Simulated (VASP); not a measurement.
# TePd (P6_3/mmc) in VASP: a series of runs

TePd is run at these levels: r2SCAN; tasks: single point.

All numbers are computed with VASP 6.6.1; they aren't measurements. Logs are shortened: lines on timing, memory, paths and dates and some standing lists are left out, and cuts for length are marked.

### Step 1. The cell of the first run

It takes space group P6_3/mmc (No. 194, hexagonal). The conventional cell has a = 4.101 Å, b = 4.101 Å, c = 5.612 Å, α = 90.00°, β = 90.00°, γ = 120.00°. Te (site symmetry -6m2) has 6 Pd at 2.75 Å and 6 Te at 3.67 Å within 3.7 Å. Within 3.6 Å of Pd (site symmetry -3m) lie 6 Te at 2.75 Å and 2 Pd at 2.81 Å.

### Step 2. Single point, r2SCAN (20.43 Å³/atom)

POSCAR reads:

```
TePd
1.0
    4.1005026320      0.0000000000      0.0000000000
   -2.0502513160      3.5511394476      0.0000000000
    0.0000000000      0.0000000000      5.6119294794
Te Pd
2 2
Direct
    0.3333333333      0.6666666667      0.2500000000
    0.6666666667      0.3333333333      0.7500000000
    0.0000000000      0.0000000000      0.0000000000
    0.0000000000      0.0000000000      0.5000000000
```

INCAR.step1 reads:

```
PREC = Accurate
ENCUT = 520
ISMEAR = 0
SIGMA = 0.1
LREAL = F
LASPH = T
NELM = 100
NBANDS = 24
GGA = PE
ALGO = Normal
EDIFF = 1E-4
LWAVE = T
LCHARG = F
```

INCAR.step2 reads:

```
PREC = Accurate
ENCUT = 520
EDIFF = 1E-7
ISMEAR = 0
SIGMA = 0.1
LREAL = F
LASPH = T
NELM = 100
ALGO = Normal
ISIF = 2
LWAVE = F
LCHARG = T
METAGGA = R2SCAN
LMIXTAU = T
LELF = T
LVHAR = T
NBANDS = 24
ISTART = 1
```

KPOINTS reads:

```
Automatic mesh
0
Gamma
  12 12 8
```

Potentials or basis: VASP PAW PBE potentials, release 64 (Te, Pd).

Started as:

```
> cat potpaw_PBE.64/Te/POTCAR potpaw_PBE.64/Pd/POTCAR > POTCAR
> cp INCAR.step1 INCAR
> mpirun -np 1 vasp_std > vasp.out
> cp INCAR.step2 INCAR
> mpirun -np 1 vasp_std > vasp.out
```

OUTCAR:

```text
PREC = Accurate
   ENCUT = 520
   EDIFF = 1E-7
   ISMEAR = 0
   LREAL = F
   LASPH = T
   NELM = 100
   ISIF = 2
   METAGGA = R2SCAN
   ISTART = 1

 ion  position               nearest neighbor table
   1  0.333  0.667  0.250-   3 2.75   4 2.75   3 2.75   4 2.75   3 2.75   4 2.75   2 3.67   2 3.67
                             2 3.67   2 3.67   2 3.67   2 3.67
   2  0.667  0.333  0.750-   3 2.75   4 2.75   3 2.75   4 2.75   3 2.75   4 2.75   1 3.67   1 3.67
                             1 3.67   1 3.67   1 3.67   1 3.67
   3  0.000  0.000  0.000-   1 2.75   2 2.75   2 2.75   1 2.75   2 2.75   1 2.75   4 2.81   4 2.81

   4  0.000  0.000  0.500-   1 2.75   2 2.75   2 2.75   1 2.75   2 2.75   1 2.75   3 2.81   3 2.81

  LATTYP: Found a hexagonal cell.
 ALAT       =     4.1005026320
 C/A-ratio  =     1.3685955072

  Lattice vectors:

 A1 = (   4.1005026320,   0.0000000000,   0.0000000000)
 A2 = (  -2.0502513160,   3.5511394476,   0.0000000000)
 A3 = (   0.0000000000,   0.0000000000,   5.6119294794)

Analysis of symmetry for initial positions (statically):
=====================================================================
 Subroutine PRICEL returns:
 Original cell was already a primitive cell.

 Routine SETGRP: Setting up the symmetry group for a
 hexagonal supercell.

 Subroutine GETGRP returns: Found 24 space group operations
 (whereof 12 operations were pure point group operations)
 out of a pool of 24 trial point group operations.

The static configuration has the point symmetry D_3d.
 The point group associated with its full space group is D_6h.

Analysis of symmetry for dynamics (positions and initial velocities):
=====================================================================
 Subroutine PRICEL returns:
 Original cell was already a primitive cell.

 Routine SETGRP: Setting up the symmetry group for a
 hexagonal supercell.

 Subroutine GETGRP returns: Found 24 space group operations
 (whereof 12 operations were pure point group operations)
 out of a pool of 24 trial point group operations.

The dynamic configuration has the point symmetry D_3d.
 The point group associated with its full space group is D_6h.

 Subroutine INISYM returns: Found 24 space group operations
 (whereof 12 operations are pure point group operations),
 and found     1 'primitive' translations

----------------------------------------------------------------------------------------

                                     Primitive cell

  volume of cell :      81.7179

  direct lattice vectors                    reciprocal lattice vectors
     4.100502632  0.000000000  0.000000000     0.243872542  0.140799878  0.000000000
    -2.050251316  3.551139448  0.000000000     0.000000000  0.281599755  0.000000000
     0.000000000  0.000000000  5.611929479     0.000000000  0.000000000  0.178191833

  length of vectors
     4.100502632  4.100502632  5.611929479     0.281599755  0.281599755  0.178191833

  position of ions in fractional coordinates (direct lattice)
     0.333333333  0.666666667  0.250000000
     0.666666667  0.333333333  0.750000000
     0.000000000  0.000000000  0.000000000
     0.000000000  0.000000000  0.500000000

  ion indices of the primitive-cell ions
   primitive index   ion index
                 1           1
                 2           2
                 3           3
                 4           4

----------------------------------------------------------------------------------------

 KPOINTS: Automatic mesh

Automatic generation of k-mesh.
 Grid dimensions read from file:
 generate k-points for:   12   12    8

 Generating k-lattice:

  Cartesian coordinates                     Fractional coordinates (reciprocal lattice)
     0.020322712  0.011733323  0.000000000     0.083333333  0.000000000  0.000000000
     0.000000000  0.023466646  0.000000000     0.000000000  0.083333333  0.000000000
     0.000000000  0.000000000  0.022273979     0.000000000  0.000000000  0.125000000

  Length of vectors
     0.023466646  0.023466646  0.022273979

  Shift w.r.t. Gamma in fractional coordinates (k-lattice)
     0.000000000  0.000000000  0.000000000

 Subroutine IBZKPT returns following result:
 ===========================================

 Found     95 irreducible k-points:

 Following reciprocal coordinates:
            Coordinates               Weight
  0.000000  0.000000  0.000000      1.000000
  0.083333  0.000000  0.000000      6.000000
  0.166667  0.000000  0.000000      6.000000
  0.250000  0.000000  0.000000      6.000000
  0.333333 -0.000000  0.000000      6.000000
  0.416667  0.000000  0.000000      6.000000
[... 16 lines left out ...]
  0.250000  0.000000  0.125000     12.000000
  0.333333 -0.000000  0.125000     12.000000
 [... further k-points ...]
   k-points           NKPTS =     95   k-points in BZ     NKDIM =     95   number of bands    NBANDS=     24
   number of dos      NEDOS =    301   number of ions     NIONS =      4
[... 72 lines left out ...]
  band No.  band energies     occupation
      1      -4.6129      2.00000
      2      -1.9206      2.00000
      3       2.5780      2.00000
      4       3.7140      2.00000
      5       3.7140      2.00000
      6       4.7996      2.00000
[... 16 lines left out ...]
     23      18.3172      0.00000
     24      18.3172      0.00000

 k-point     2 :       0.0833    0.0000    0.0000
  band No.  band energies     occupation
      1      -4.5425      2.00000
      2      -1.9506      2.00000
      3       2.6722      2.00000
      4       3.7404      2.00000
      5       3.7869      2.00000
      6       4.7801      2.00000
[... 16 lines left out ...]
     23      17.4174      0.00000
     24      17.7628      0.00000

 k-point     3 :       0.1667    0.0000    0.0000
  band No.  band energies     occupation
      1      -4.3370      2.00000
      2      -2.0346      2.00000
      3       2.9486      2.00000
      4       3.8100      2.00000
      5       3.9884      2.00000
      6       4.6629      2.00000
[... 16 lines left out ...]
     23      16.3885      0.00000
     24      16.8881      0.00000

 k-point     4 :       0.2500    0.0000    0.0000
  band No.  band energies     occupation
      1      -4.0156      2.00000
      2      -2.1598      2.00000
      3       3.3824      2.00000
      4       3.8924      2.00000
      5       4.0544      2.00000
      6       4.4106      2.00000
[... 16 lines left out ...]
     23      16.4589      0.00000
     24      17.5082      0.00000

 k-point     5 :       0.3333   -0.0000    0.0000
  band No.  band energies     occupation
      1      -3.6157      2.00000
      2      -2.3187      2.00000
      3       3.3590      2.00000
      4       3.9031      2.00000
      5       3.9476      2.00000
      6       4.7072      2.00000
[... 16 lines left out ...]
     23      17.4806      0.00000
     24      18.7401      0.00000

 k-point     6 :       0.4167    0.0000    0.0000
  band No.  band energies     occupation
      1      -3.1989      2.00000
      2      -2.5205      2.00000
      3       2.7588      2.00000
      4       3.9632      2.00000
      5       4.3084      2.00000
      6       4.8737      2.00000
[... 16 lines left out ...]
     23      18.7695      0.00000
     24      19.8655      0.00000
[... 379 lines left out ...]
 k-point    21 :       0.0833    0.0000    0.1250
  band No.  band energies     occupation
      1      -4.4770      2.00000
      2      -2.1240      2.00000
      3       2.8843      2.00000
      4       3.7993      2.00000
      5       3.8802      2.00000
      6       4.8540      2.00000
[... 16 lines left out ...]
     23      16.9196      0.00000
     24      17.5791      0.00000

 k-point    22 :       0.1667    0.0000    0.1250
  band No.  band energies     occupation
      1      -4.2751      2.00000
      2      -2.1723      2.00000
      3       3.0273      2.00000
      4       3.8659      2.00000
      5       4.1627      2.00000
      6       4.7272      2.00000
[... 16 lines left out ...]
     23      16.4463      0.00000
     24      17.0155      0.00000

 k-point    23 :       0.2500    0.0000    0.1250
  band No.  band energies     occupation
      1      -3.9602      2.00000
      2      -2.2533      2.00000
      3       3.2825      2.00000
      4       3.9442      2.00000
      5       4.1391      2.00000
      6       4.6005      2.00000
[... 16 lines left out ...]
     23      16.9248      0.00000
     24      17.5960      0.00000

 k-point    24 :       0.3333   -0.0000    0.1250
  band No.  band energies     occupation
      1      -3.5706      2.00000
      2      -2.3708      2.00000
      3       3.2965      2.00000
      4       3.7531      2.00000
      5       3.9956      2.00000
      6       4.9064      2.00000
[... 16 lines left out ...]
     23      17.4926      0.00000
     24      18.8488      0.00000

 [... further k-points ...]

------------------------ aborting loop because EDIFF is reached ----------------------------------------

  FORCE on cell =-STRESS in cart. coord.  units (eV):
  Direction    XX          YY          ZZ          XY          YZ          ZX
  --------------------------------------------------------------------------------------
  -------------------------------------------------------------------------------------
  Total        3.9691547      3.9691547      3.9403129      0.0000000      0.0000000      0.0000000
  in kB       77.8200644     77.8200644     77.2545854      0.0000000      0.0000000      0.0000000
  external PRESSURE =      77.6315714 kB  Pullay stress =       0.0000000 kB

 VOLUME and BASIS-vectors are now :
 -----------------------------------------------------------------------------
  energy-cutoff  :      520.00
  volume of cell :       81.72
      direct lattice vectors                 reciprocal lattice vectors
     4.100502632  0.000000000  0.000000000     0.243872542  0.140799878  0.000000000
    -2.050251316  3.551139448  0.000000000     0.000000000  0.281599755  0.000000000
     0.000000000  0.000000000  5.611929479     0.000000000  0.000000000  0.178191833

 POSITION                                       TOTAL-FORCE (eV/Angst)
 -----------------------------------------------------------------------------------
     -0.00000      2.36743      1.40298         0.000000     -0.000000      0.000000
      2.05025      1.18371      4.20895        -0.000000      0.000000      0.000000
      0.00000      0.00000      0.00000         0.000000      0.000000      0.000000
      0.00000      0.00000      2.80596         0.000000      0.000000      0.000000
 -----------------------------------------------------------------------------------
    total drift:                               -0.000000      0.000000      0.000000

  FREE ENERGIE OF THE ION-ELECTRON SYSTEM (eV)
  ---------------------------------------------------
  free  energy   TOTEN  =       -98.0531168556 eV

  energy  without entropy=      -98.0403209810  energy(sigma->0) =      -98.04671892
```

Run time: 19 min. Hardware: 1 thread of Intel Xeon 8259CL, shared host; peak memory 0.32 GiB.

What came out:

```
Free energy            : -98.0531 eV
Pressure               : 7.8 GPa
Band gap on the k mesh : zero (bands 16 and 17 overlap by 1.37 eV)
```

Caveat: the cell stands under pressure; the PAW data sets were made with another functional, which shifts forces and pressure a little; spin-orbit coupling is left out, which moves the levels of the heavy elements.

### Step 3. Single point, r2SCAN (22.39 Å³/atom)

This run uses another cell than the first one, of 22.39 Å³/atom.

POSCAR reads:

```
TePd
1.0
    4.2198243986      0.0000000000      0.0000000000
   -2.1099121993      3.6544751287      0.0000000000
    0.0000000000      0.0000000000      5.8064007687
Te Pd
2 2
Direct
    0.3333333333      0.6666666667      0.2500000000
    0.6666666667      0.3333333333      0.7500000000
    0.0000000000      0.0000000000      0.0000000000
    0.0000000000      0.0000000000      0.5000000000
```

INCAR.step1 reads:

```
SYSTEM = TePd
PREC     = Accurate       ! precision mode
ENCUT    = 520            ! plane-wave cutoff, eV
ISMEAR   = 0              ! smearing method
SIGMA    = 0.1            ! smearing width, eV
LREAL    = .FALSE.        ! projectors in reciprocal space
LASPH    = .TRUE.         ! aspherical terms in the spheres
NELM     = 60             ! most SCF steps
NBANDS   = 24             ! bands
GGA      = PE             ! functional
ALGO     = Normal         ! electronic algorithm
EDIFF    = 1E-4           ! SCF threshold, eV
LWAVE    = .TRUE.         ! write WAVECAR
LCHARG   = .FALSE.        ! write CHGCAR
```

INCAR.step2 reads:

```
SYSTEM = TePd
PREC     = Accurate       ! precision mode
ENCUT    = 520            ! plane-wave cutoff, eV
EDIFF    = 1E-7           ! SCF threshold, eV
ISMEAR   = 0              ! smearing method
SIGMA    = 0.1            ! smearing width, eV
LREAL    = .FALSE.        ! projectors in reciprocal space
LASPH    = .TRUE.         ! aspherical terms in the spheres
NELM     = 60             ! most SCF steps
ALGO     = Normal         ! electronic algorithm
ISIF     = 2              ! what is computed and relaxed
LWAVE    = .FALSE.        ! write WAVECAR
LCHARG   = .TRUE.         ! write CHGCAR
METAGGA  = R2SCAN         ! meta-GGA
LMIXTAU  = .TRUE.       
LELF     = .TRUE.         ! ELF
LVHAR    = .TRUE.       
NBANDS   = 24             ! bands
ISTART   = 1
```

KPOINTS reads:

```
regular mesh
0
G
  12 12 8
  0 0 0
```

Potentials or basis: VASP PAW PBE potentials, release 64 (Te, Pd).

Started as:

```
> cat potpaw_PBE.64/Te/POTCAR potpaw_PBE.64/Pd/POTCAR > POTCAR
> cp INCAR.step1 INCAR
> mpirun -np 1 vasp_std > vasp.out
> cp INCAR.step2 INCAR
> mpirun -np 1 vasp_std > vasp.out
```

Run time: 18 min. Hardware: 1 thread of Intel Xeon 8259CL, shared host; peak memory 0.35 GiB.

Results (log left out):

```
Free energy            : -98.1521 eV
Pressure               : -2.8 GPa
Band gap on the k mesh : zero (bands 16 and 17 overlap by 1.20 eV)
```

Levels at points of the mesh, in eV from the Fermi level:
| k point | band 14 | band 15 | band 16 | band 17 | band 18 | band 19 |
| --- | --- | --- | --- | --- | --- | --- |
| (0.00, 0.00, 0.00) | -1.14 | -0.40 | 0.33 | 1.70 | 1.70 | 2.87 |
| (0.50, 0.00, 0.00) | -2.14 | -2.11 | -1.51 | 0.78 | 2.11 | 4.17 |
| (0.00, 0.00, 0.50) | -1.79 | 0.78 | 0.78 | 0.78 | 0.78 | 4.75 |
| (0.50, 0.00, 0.50) | -2.54 | -0.40 | -0.40 | 0.43 | 0.43 | 3.57 |

Caveat: the PAW data sets were made with another functional, which shifts forces and pressure a little; spin-orbit coupling is left out, which moves the levels of the heavy elements.

### Step 4. Single point, r2SCAN (23.04 Å³/atom)

This run uses another cell than the first one, of 23.04 Å³/atom.

POSCAR reads:

```
TePd
1.0
    4.2604021224      0.0000000000      0.0000000000
   -2.1302010612      3.6896164684      0.0000000000
    0.0000000000      0.0000000000      5.8622349705
Te Pd
2 2
Direct
    0.3333333333      0.6666666667      0.2500000000
    0.6666666667      0.3333333333      0.7500000000
    0.0000000000      0.0000000000      0.0000000000
    0.0000000000      0.0000000000      0.5000000000
```

INCAR.step1 reads:

```
PREC = Accurate ; ENCUT = 520
ISMEAR = 0 ; SIGMA = 0.1
LREAL = F ; LASPH = T
NELM = 100 ; NBANDS = 24
GGA = PE ; ALGO = Normal
EDIFF = 1E-4 ; LWAVE = T
LCHARG = F
```

INCAR.step2 reads:

```
PREC = Accurate ; ENCUT = 520
EDIFF = 1E-6 ; ISMEAR = 0
SIGMA = 0.1 ; LREAL = F
LASPH = T ; NELM = 100
ALGO = Normal ; ISIF = 2
LWAVE = F ; LCHARG = F
METAGGA = R2SCAN ; LMIXTAU = T
NBANDS = 24 ; ISTART = 1
```

KPOINTS reads:

```
Automatic mesh
0
Gamma
  12 12 8
```

Started as:

```
> cat potpaw_PBE.64/Te/POTCAR potpaw_PBE.64/Pd/POTCAR > POTCAR
> cp INCAR.step1 INCAR
> mpirun -np 1 vasp_std > vasp.out
> cp INCAR.step2 INCAR
> mpirun -np 1 vasp_std > vasp.out
```

Run time: 17 min. Hardware: 1 thread of Intel Xeon 8259CL, shared host; peak memory 0.36 GiB.

It converged, with:

| Item | Value |
| --- | --- |
| Free energy | -98.0869 eV |
| Pressure | -5.2 GPa |
| Band gap on the k mesh | zero (bands 16 and 17 overlap by 1.16 eV) |

Stress tensor (GPa, compression positive):
```
-5.25  0.00  0.00
 0.00 -5.25  0.00
 0.00  0.00 -5.10
```

Levels at points of the mesh, in eV from the Fermi level:
```
           k point  band 14  band 15  band 16  band 17  band 18  band 19
(0.00, 0.00, 0.00)    -1.10    -0.38     0.31     1.63     1.63     2.93
(0.50, 0.00, 0.00)    -2.04    -2.01    -1.49     0.75     2.02     4.17
(0.00, 0.00, 0.50)    -1.74     0.75     0.75     0.75     0.75     4.68
(0.50, 0.00, 0.50)    -2.42    -0.36    -0.36     0.39     0.39     3.55
```

Caveat: the cell stands under tension; the PAW data sets were made with another functional, which shifts forces and pressure a little; spin-orbit coupling is left out, which moves the levels of the heavy elements.

### Step 5. The runs side by side

| cell | gap on the mesh (eV) | pressure (GPa) |
| --- | --- | --- |
| a = 4.101, b = 4.101, c = 5.612 Å, angles 90.0, 90.0, 120.0°, 4 atoms | none | 7.8 |
| a = 4.220, b = 4.220, c = 5.806 Å, angles 90.0, 90.0, 120.0°, 4 atoms | none | -2.8 |
| a = 4.260, b = 4.260, c = 5.862 Å, angles 90.0, 90.0, 120.0°, 4 atoms | none | -5.2 |

Alike in all rows: task single point; level r2SCAN; potentials or basis VASP PAW PBE potentials, release 64 (Te, Pd); no spin polarisation; k mesh 12 × 12 × 8; cutoff (eV) 520; smearing gaussian 0.1 eV.

Caveats: the PAW data sets were made with another functional, which shifts forces and pressure a little; spin-orbit coupling is left out, which moves the levels of the heavy elements; the cell stands under pressure (at least some runs); the cell stands under tension (at least some runs).

Absolute energies hang on the potentials; compare differences alone.
